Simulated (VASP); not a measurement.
# Ta27SiN27 (a cell with a defect) in VASP: a series of runs, part 3 of 3

VASP 6.6.1.

**6. Single point, PBEsol**

INCAR reads:

```
  PREC = Accurate
  ENCUT = 520
  EDIFF = 1E-6
  ISMEAR = 1
  SIGMA = 0.1
  LREAL = Auto
  LASPH = T
  NELM = 100
  ALGO = Normal
  ISIF = 2
  LWAVE = F
  LCHARG = F
  GGA = PS
  NBANDS = 251
  LUSENCCL = F
```

KPOINTS reads:

```
regular mesh
0
Gamma
  2 2 2
```

POSCAR reads:

```
Ta27SiN27
1.0
    7.7675072900      4.4845723700      0.0000000000
   -7.7675072400      4.4845724600      0.0000000000
    0.0000000000      0.0000000000      8.6876379800
Ta N Si
27 27 1
Direct
    0.0239684627      0.0266695868     -0.0400639392
    0.3317748804      0.6651025410     -0.0010851051
    0.6619729311      0.3249601822     -0.0018887758
   -0.0063830633      0.6561596084      0.1665580453
    0.3258596727      0.3263371767      0.1665451534
    0.6617471242     -0.0005420515      0.1665224775
   -0.0003470970      0.3338995177      0.1665354845
    0.3285044353     -0.0058382185      0.1665512540
    0.6320344107      0.6223930977      0.1665412398
    0.0240383079      0.0266612859      0.3731591956
    0.3317457039      0.6651069660      0.3341979726
    0.6619586220      0.3249439420      0.3349935859
   -0.0016110593      0.6651195713      0.4998820174
    0.3369705834      0.3358188647      0.5034778164
    0.6685502070     -0.0023011750      0.4992228049
    0.0004859182      0.3376270265      0.5013512315
    0.3329358647     -0.0041241344      0.5003419813
    0.6690230602      0.6656123178      0.5013282103
    0.0061316578      0.0038610452      0.6665347950
    0.3342681752      0.6675521924      0.6665501041
    0.6659064572      0.3291311076      0.6665466509
   -0.0015880454      0.6651335732      0.8332310827
    0.3369684327      0.3358230223      0.8296061618
    0.6684944300     -0.0022982459      0.8338127137
    0.0004727241      0.3376119013      0.8317216966
    0.3329221340     -0.0041034912      0.8327306014
    0.6690183190      0.6656034568      0.8317626743
    0.1295458635      0.8653989281     -0.0011744274
    0.4595303992      0.5303425666     -0.0101642127
    0.7984157256      0.1996607046     -0.0004700933
    0.0696169685      0.5354908830     -0.0005214306
    0.3990252266      0.1972463377     -0.0013171589
    0.7449413870      0.8664418901      0.0030452466
    0.1379911969      0.2788322638     -0.0043683911
    0.4650750800      0.9272946715     -0.0003461240
    0.7911207380      0.5839468133     -0.0030308583
    0.1295537574      0.8653738642      0.3343015681
    0.4595248562      0.5303556911      0.3432560158
    0.7984147979      0.1996636392      0.3335128612
    0.0695908341      0.5354704132      0.3336218667
    0.3990218535      0.1972267432      0.3343743152
    0.7449770089      0.8664200933      0.3300195066
    0.1379863824      0.2788127728      0.3374479930
    0.4651041986      0.9273076974      0.3334216972
    0.7911089795      0.5839358272      0.3361140285
    0.1319656581      0.8652955194      0.6665453848
    0.4675200530      0.5378522723      0.6665504494
    0.7983245934      0.1996833799      0.6665199463
    0.0709349973      0.5371408072      0.6665518307
    0.4041283388      0.1998993718      0.6665383633
    0.7406824026      0.8683452430      0.6665373273
    0.1357073179      0.2705731087      0.6665369820
    0.4674005929      0.9289896088      0.6665353705
    0.7966737732      0.5921496046      0.6665472265
   -0.1135544484     -0.1253686641      0.1665582755
```

Potentials or basis: VASP PAW PBE potentials, release 64 (Ta_pv, N, Si).

Launch:

```
cat potpaw_PBE.64/Ta_pv/POTCAR potpaw_PBE.64/N/POTCAR potpaw_PBE.64/Si/POTCAR > POTCAR
mpirun -np 1 vasp_std > vasp.out
```

Run time: 7.9 min. Hardware: 1 × NVIDIA H100 80GB with 1 thread of AMD EPYC 7R13 (Zen 3), shared host; peak memory 2.1 GiB.

It converged, with:

| Item | Value |
| --- | --- |
| Free energy | -639.4783 eV |
| Pressure | 9.0 GPa |
| Largest force | 0.040 eV/Å |
| Band gap on the k mesh | zero (bands 218 and 219 overlap by 0.08 eV) |

Forces on the atoms (eV/Å):
```
Ta   0.004 -0.021 -0.033
Ta  -0.001  0.004 -0.006
Ta   0.010  0.000 -0.020
Ta  -0.004 -0.012 -0.001
Ta   0.005 -0.010 -0.001
Ta   0.005 -0.001  0.002
Ta  -0.014 -0.005  0.000
Ta   0.005 -0.002 -0.002
Ta   0.012  0.031  0.002
Ta  -0.002 -0.023  0.030
Ta   0.005  0.009  0.002
Ta   0.010  0.003  0.014
Ta   0.000  0.003  0.008
Ta   0.011  0.006  0.011
Ta  -0.004 -0.004  0.009
Ta  -0.005 -0.008  0.005
Ta   0.005 -0.002  0.012
Ta  -0.004  0.011 -0.002
Ta   0.016  0.001  0.005
Ta   0.004 -0.006  0.000
Ta  -0.006 -0.005  0.000
Ta  -0.004  0.000 -0.011
Ta   0.009  0.003 -0.011
Ta   0.004 -0.002 -0.004
Ta  -0.008 -0.005 -0.005
Ta   0.009 -0.004 -0.008
Ta  -0.006  0.014  0.003
N   -0.014 -0.013  0.013
N   -0.009 -0.014 -0.015
N    0.006  0.001  0.005
N    0.003 -0.005  0.002
N   -0.009 -0.002  0.006
N    0.023  0.013  0.012
N   -0.020  0.027  0.016
N    0.001  0.007 -0.002
N   -0.012  0.016  0.005
N   -0.010 -0.012 -0.017
N   -0.009 -0.015  0.015
N    0.008  0.001 -0.002
N    0.003 -0.003 -0.003
N   -0.012 -0.002 -0.001
N    0.019  0.014 -0.013
N   -0.022  0.030 -0.017
N    0.002  0.005  0.002
N   -0.012  0.016 -0.003
N   -0.013 -0.003 -0.001
N    0.000  0.000 -0.001
N    0.007 -0.002  0.001
N   -0.003  0.006 -0.001
N   -0.003 -0.012  0.000
N    0.005  0.002  0.000
N    0.005 -0.014  0.000
N    0.002  0.002 -0.001
N    0.003  0.003  0.001
Si   0.005 -0.016  0.000
```

Stress tensor (GPa, compression positive):
```
 5.15 -1.71  0.00
-1.71 11.33  0.00
 0.00  0.00 10.54
```

Levels at points of the mesh, in eV from the Fermi level:
```csv
k point,band 214,band 215,band 216,band 217,band 218,band 219,band 220,band 221,band 222,band 223
"(0.00, 0.00, 0.00)",-1.01,-0.93,-0.64,-0.28,0.02,0.23,0.53,0.61,0.88,0.99
"(0.50, 0.00, 0.00)",-0.81,-0.72,-0.49,-0.46,-0.35,0.35,0.45,0.58,0.78,0.79
"(0.00, 0.50, 0.00)",-0.72,-0.70,-0.54,-0.49,-0.03,0.19,0.46,0.50,0.74,0.75
"(0.50, 0.50, 0.00)",-0.78,-0.71,-0.48,-0.36,-0.26,0.37,0.57,0.67,0.71,0.79
"(0.00, 0.00, 0.50)",-1.49,-1.38,-1.33,-0.87,-0.26,0.10,0.67,0.80,0.83,0.93
"(0.50, 0.00, 0.50)",-1.16,-0.92,-0.64,-0.50,-0.31,-0.06,0.15,0.31,0.32,0.54
"(0.00, 0.50, 0.50)",-1.16,-0.85,-0.51,-0.50,-0.38,0.07,0.14,0.38,0.38,0.54
"(0.50, 0.50, 0.50)",-1.17,-0.89,-0.58,-0.41,-0.25,0.06,0.21,0.22,0.39,0.51
```

Caveat: the k points lie up to 0.40 Å⁻¹ apart; the PAW data sets were made with another functional, which shifts forces and pressure a little; spin-orbit coupling is left out, which moves the levels of the heavy elements.

**7. The runs side by side**

| cell | gap on the mesh (eV) | pressure (GPa) | largest force (eV/Å) |
| --- | --- | --- | --- |
| as given, atomic positions A | none | 9.0 | 0.04 |
| as given, atomic positions B | none | 9.0 | 0.04 |
| as given, atomic positions C | none | 9.9 | 1.13 |

Alike in all rows: task single point; level PBEsol; potentials or basis VASP PAW PBE potentials, release 64 (Ta_pv, N, Si); no spin polarisation; k mesh 2 × 2 × 2; cutoff (eV) 520; smearing methfessel-paxton 0.1 eV.

Caveats: all runs use coarse meshes; the PAW data sets were made with another functional, which shifts forces and pressure a little; spin-orbit coupling is left out, which moves the levels of the heavy elements.

Absolute energies hang on the potentials; compare differences alone.
